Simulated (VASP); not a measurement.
# Sr2Ir (Fm-3m) in VASP: notebook, part 2 of 3

VASP 6.6.1. Earlier steps stand in the parts before.

**3. Relaxation of cell and atoms, PBEsol, target pressure 10 GPa, at which the enthalpy is minimised**

INCAR

```
  ALGO = Normal
  EDIFF = 1E-6
  EDIFFG = -0.02
  ENCUT = 600
  GGA = PS
  IBRION = 2
  ISIF = 3
  ISMEAR = 1
  LASPH = True
  LCHARG = False
  LREAL = False
  LWAVE = False
  NELM = 60
  NSW = 80
  PREC = Accurate
  PSTRESS = 100.0
  SIGMA = 0.1
```

KPOINTS

```
k-points
0
Gamma
  7 7 7
```

POSCAR

```
Sr2Ir
1.0
    0.0000000000      3.6122277800      3.6122277800
    3.6122277800      0.0000000000      3.6122277800
    3.6122277800      3.6122277800      0.0000000000
Sr Ir
2 1
Direct
    0.7500000000      0.7500000000      0.7500000000
    0.2500000000      0.2500000000      0.2500000000
    0.0000000000      0.0000000000      0.0000000000
```

Potentials or basis: VASP PAW PBE potentials, release 64 (Sr_sv, Ir).

Run with:

```console
cat potpaw_PBE.64/Sr_sv/POTCAR potpaw_PBE.64/Ir/POTCAR > POTCAR
mpirun -np 1 vasp_std > vasp.out
```

OUTCAR:

```text
EDIFF = 1E-6
   EDIFFG = -0.02
   ENCUT = 600
   GGA = PS
   IBRION = 2
   ISIF = 3
   ISMEAR = 1
   LASPH = True
   LREAL = False
   NELM = 60
   NSW = 80
   PREC = Accurate
   PSTRESS = 100.0

 ion  position               nearest neighbor table
   1  0.750  0.750  0.750-   3 3.13   3 3.13   3 3.13   3 3.13   2 3.61   2 3.61   2 3.61   2 3.61
                             2 3.61   2 3.61
   2  0.250  0.250  0.250-   3 3.13   3 3.13   3 3.13   3 3.13   1 3.61   1 3.61   1 3.61   1 3.61
                             1 3.61   1 3.61
   3  0.000  0.000  0.000-   1 3.13   1 3.13   1 3.13   2 3.13   2 3.13   2 3.13   1 3.13   2 3.13

  LATTYP: Found a face centered cubic cell.
 ALAT       =     7.2244555600

  Lattice vectors:

 A1 = (   0.0000000000,   3.6122277800,   3.6122277800)
 A2 = (   3.6122277800,   0.0000000000,   3.6122277800)
 A3 = (   3.6122277800,   3.6122277800,   0.0000000000)

Analysis of symmetry for initial positions (statically):
=====================================================================
 Subroutine PRICEL returns:
 Original cell was already a primitive cell.

 Routine SETGRP: Setting up the symmetry group for a
 face centered cubic supercell.

 Subroutine GETGRP returns: Found 48 space group operations
 (whereof 48 operations were pure point group operations)
 out of a pool of 48 trial point group operations.

The static configuration has the point symmetry O_h .

Analysis of symmetry for dynamics (positions and initial velocities):
=====================================================================
 Subroutine PRICEL returns:
 Original cell was already a primitive cell.

 Routine SETGRP: Setting up the symmetry group for a
 face centered cubic supercell.

 Subroutine GETGRP returns: Found 48 space group operations
 (whereof 48 operations were pure point group operations)
 out of a pool of 48 trial point group operations.

The dynamic configuration has the point symmetry O_h .

 Subroutine INISYM returns: Found 48 space group operations
 (whereof 48 operations are pure point group operations),
 and found     1 'primitive' translations

----------------------------------------------------------------------------------------

                                     Primitive cell

  volume of cell :      94.2661

  direct lattice vectors                    reciprocal lattice vectors
     0.000000000  3.612227780  3.612227780    -0.138418735  0.138418735  0.138418735
     3.612227780  0.000000000  3.612227780     0.138418735 -0.138418735  0.138418735
     3.612227780  3.612227780  0.000000000     0.138418735  0.138418735 -0.138418735

  length of vectors
     5.108461517  5.108461517  5.108461517     0.239748282  0.239748282  0.239748282

  position of ions in fractional coordinates (direct lattice)
     0.750000000  0.750000000  0.750000000
     0.250000000  0.250000000  0.250000000
     0.000000000  0.000000000  0.000000000

  ion indices of the primitive-cell ions
   primitive index   ion index
                 1           1
                 2           2
                 3           3

----------------------------------------------------------------------------------------

 KPOINTS: k-points

Automatic generation of k-mesh.
 Grid dimensions read from file:
 generate k-points for:    7    7    7

 Generating k-lattice:

  Cartesian coordinates                     Fractional coordinates (reciprocal lattice)
    -0.019774105  0.019774105  0.019774105     0.142857143  0.000000000  0.000000000
     0.019774105 -0.019774105  0.019774105     0.000000000  0.142857143  0.000000000
     0.019774105  0.019774105 -0.019774105     0.000000000  0.000000000  0.142857143

  Length of vectors
     0.034249755  0.034249755  0.034249755

  Shift w.r.t. Gamma in fractional coordinates (k-lattice)
     0.000000000  0.000000000  0.000000000

 Subroutine IBZKPT returns following result:
 ===========================================

 Found     20 irreducible k-points:

 Following reciprocal coordinates:
            Coordinates               Weight
  0.000000  0.000000  0.000000      1.000000
  0.142857  0.000000  0.000000      8.000000
  0.285714  0.000000  0.000000      8.000000
  0.428571  0.000000  0.000000      8.000000
  0.142857  0.142857  0.000000      6.000000
  0.285714  0.142857  0.000000     24.000000
[... 12 lines left out ...]
 -0.428571  0.428571  0.142857     24.000000
 -0.285714  0.428571  0.142857     24.000000
   k-points           NKPTS =     20   k-points in BZ     NKDIM =     20   number of bands    NBANDS=     18
   number of dos      NEDOS =    301   number of ions     NIONS =      3
   total plane-waves  NPLWV =  74088
   dimension x,y,z NGX =    42 NGY =   42 NGZ =   42
   dimension x,y,z NGXF=    84 NGYF=   84 NGZF=   84
   ions per type =               2   1
   NGX,Y,Z   is equivalent  to a cutoff of  13.67, 13.67, 13.67 a.u.
   NGXF,Y,Z  is equivalent  to a cutoff of  27.34, 27.34, 27.34 a.u.
 SYSTEM =  unknown system
   PREC   = accura    normal or accurate (medium, high low for compatibility)
   ISTART =      0    job   : 0-new  1-cont  2-samecut
   ICHARG =      2    charge: 1-file 2-atom 10-const
   ISPIN  =      1    spin polarized calculation?
   LNONCOLLINEAR =      F non collinear calculations
   LSORBIT =      F    spin-orbit coupling
   LASPH  =      T    aspherical Exc in radial PAW
   ENCUT  =  600.0 eV  44.10 Ry    6.64 a.u.  10.20 10.20 10.20*2*pi/ulx,y,z
   NELM   =     60;   NELMIN=  2; NELMDL= -5     # of ELM steps
   EDIFF  = 0.1E-05   stopping-criterion for ELM
   LREAL  =      F    real-space projection
   EDIFFG = -.2E-01   stopping-criterion for IOM
   NSW    =     80    number of steps for IOM
   IBRION =      2    ionic relax: 0-MD 1-quasi-New 2-CG
   NFREE  =      1    steps in history (QN), initial steepest desc. (CG)
   ISIF   =      3    stress and relaxation
   ISYM   =      2    0-nonsym 1-usesym 2-fastsym
   POTIM  = 0.5000    time-step for ionic-motion
   TEBEG  =    0.0;   TEEND  =   0.0 temperature during run
   PSTRESS=  100.0 pullay stress
   NELECT =      29.0000    total number of electrons
   NUPDOWN=      -1.0000    fix difference up-down
   EMIN   =  10.00;   EMAX   =-10.00  energy-range for DOS
   EFERMI =   0.00;   METHOD = LEGACY
   ISMEAR =     1;   SIGMA  =   0.10  broadening in eV -4-tet -1-fermi 0-gaus
   EFERMI_NEDOS =   21; number of points for ismear=-14 and -15
   IALGO  =     38    algorithm
   IMIX   =      4    mixing-type and parameters
     AMIX     =   0.40;   BMIX     =  1.00
     AMIX_MAG =   1.60;   BMIX_MAG =  1.00
  volume/ion in A,a.u.               =      31.42       212.05
  Fermi-wavevector in a.u.,A,eV,Ry     =   1.105153  2.088436 16.617652  1.221363
  Thomas-Fermi vector in A             =   2.241636
   LORBIT       =      0    0 simple, 1 ext, 2 COOP (PROOUT), +10 PAW based schemes
   GGA     = PS    functional components
   LHFCALC =     F    Hartree Fock is set to
   AEXX    =    0.0000 exact exchange contribution
   IVDW    =     0    specifies the selected vdW correction
   LEPSILON=     F    determine dielectric tensor
   LRPA    =     F    only Hartree local field effects (RPA)
 conjugate gradient relaxation of ions
 non-spin polarized calculation
 Methfessel and Paxton  Order N= 1 SIGMA  =   0.10
  energy-cutoff  :      600.00
  volume of cell :       94.27
 maximum number of plane-waves:      3166
 NGX is ok and might be reduce to    42
   NGX = 21   NGY = 21   NGZ = 21

--------------------------------------- Ionic step        1  -------------------------------------------

 number of electron      28.9999999 magnetization

 Free energy of the ion-electron system (eV)
  ---------------------------------------------------
  ext. energy  EPLUGINS =         0.00000000
  ---------------------------------------------------
  free energy    TOTEN  =       -13.54922099 eV

  energy without entropy =      -13.54676258  energy(sigma->0) =      -13.54840152

 E-fermi :   2.6752     XC(G=0):  -9.2828

 val. band max:        2.6711755320   @ k =   0.4286   0.2857   0.1429
 cond. band min:       2.6825165384   @ k =   0.2857   0.1429   0.0000
 fundamental gap:      0.0113410065
 Fermi energy:         2.6752099267

 k-point     1 :       0.0000    0.0000    0.0000
  band No.  band energies     occupation
      1     -32.2524      2.00000
      2     -32.1262      2.00000
      3     -14.5043      2.00000
      4     -14.5043      2.00000
      5     -14.5043      2.00000
      6     -14.0886      2.00000
[... 10 lines left out ...]
     17       3.3731     -0.00000
     18       5.9273      0.00000
[... 511 lines left out ...]
  enthalpy is  TOTEN    =        -8.3787126541 eV   P V=        4.8256576303

--------------------------------------- Ionic step        4  -------------------------------------------

 number of electron      29.0000000 magnetization

 Free energy of the ion-electron system (eV)
  ---------------------------------------------------
  ext. energy  EPLUGINS =         0.00000000
  ---------------------------------------------------
  free energy    TOTEN  =       -13.18496519 eV

  energy without entropy =      -13.18427374  energy(sigma->0) =      -13.18473471

 E-fermi :   3.8920     XC(G=0): -10.1688

 val. band max:        3.8851050202   @ k =  -0.4286   0.4286   0.1429
 cond. band min:       3.9766659437   @ k =  -0.2857   0.1429   0.0000
 fundamental gap:      0.0915609235
 Fermi energy:         3.8919747753

 k-point     1 :       0.0000    0.0000    0.0000
  band No.  band energies     occupation
      1     -30.7807      2.00000
      2     -30.5012      2.00000
      3     -13.2218      2.00000
      4     -13.2218      2.00000
      5     -13.2218      2.00000
      6     -12.4736      2.00000
[... 10 lines left out ...]
     17       4.2790     -0.00000
     18       7.5108      0.00000
[... 427 lines left out ...]
  FREE ENERGIE OF THE ION-ELECTRON SYSTEM (eV)
  ---------------------------------------------------
  free  energy   TOTEN  =       -13.1849651896 eV

  energy  without entropy=      -13.1842737426  energy(sigma->0) =      -13.18473471

  enthalpy is  TOTEN    =        -8.3790581493 eV   P V=        4.8059070404

 reached required accuracy - stopping structural energy minimisation
```

CONTCAR:

```text
Sr2Ir
   1.00000000000000
    -0.0000000000000000    3.3766443287147623    3.3766443287147623
     3.3766443287147623    0.0000000000000000    3.3766443287147623
     3.3766443287147623    3.3766443287147623   -0.0000000000000000
  Sr              Ir
     2     1
Direct
     0.7500000000000000    0.7500000000000000    0.7500000000000000
     0.2500000000000000    0.2500000000000000    0.2500000000000000
     1.0000000000000000    1.0000000000000000    1.0000000000000000

  0.00000000E+00  0.00000000E+00  0.00000000E+00
  0.00000000E+00  0.00000000E+00  0.00000000E+00
  0.00000000E+00  0.00000000E+00  0.00000000E+00
```

Wall time 2.5 min (1 thread of Intel Xeon Platinum 8259CL at 2.50GHz (Skylake/Cascade Lake), shared host); peak memory 0.3 GiB.

What came out:

* Free energy: -13.1850 eV
* Relaxed volume: 25.67 Å³/atom
* Relaxed cell: a = 4.775 Å, b = 4.775 Å, c = 4.775 Å, α = 60.00°, β = 60.00°, γ = 60.00°
* Space group after relaxing (to 0.1 Å): Fm-3m (No. 225)
* Energy change on relaxing (the run minimises the enthalpy): +121.4 meV/atom
* Ionic steps: 4
* Pressure after relaxing: 10.0 GPa
* Band gap on the k mesh: zero (an odd number of electrons rules out a gap without spin polarisation)

The path:
```
step  energy change (eV)  largest force (eV/Å)  pressure (GPa)  volume (Å³)
   1              0.0000                0.0000           -1.42        94.27
   2              1.4208                0.0000           25.12        66.89
   3              0.3449                0.0000            9.65        77.32
   4              0.3643                0.0000            9.99        77.00
```

Final structure:
```yaml
crystal:
  lattice:
    - [0.00000, 3.37664, 3.37664]
    - [3.37664, 0.00000, 3.37664]
    - [3.37664, 3.37664, 0.00000]
  atoms:
    - { symbol: Sr, position: [0.75000, 0.75000, 0.75000] }
    - { symbol: Sr, position: [0.25000, 0.25000, 0.25000] }
    - { symbol: Ir, position: [0.00000, 0.00000, 0.00000] }
```

Caveat: the cell is relaxed towards a set pressure, so the run minimises the enthalpy, not the energy; the volume moved by over 15 % at a fixed basis, so the end points are rough; the PAW data sets were made with another functional, which shifts forces and pressure a little; spin-orbit coupling is left out, which moves the levels of the heavy elements.

(Part 2 of 3 ends here.)

The gap in the log of VASP goes by the Fermi energy; the results here count the filled bands.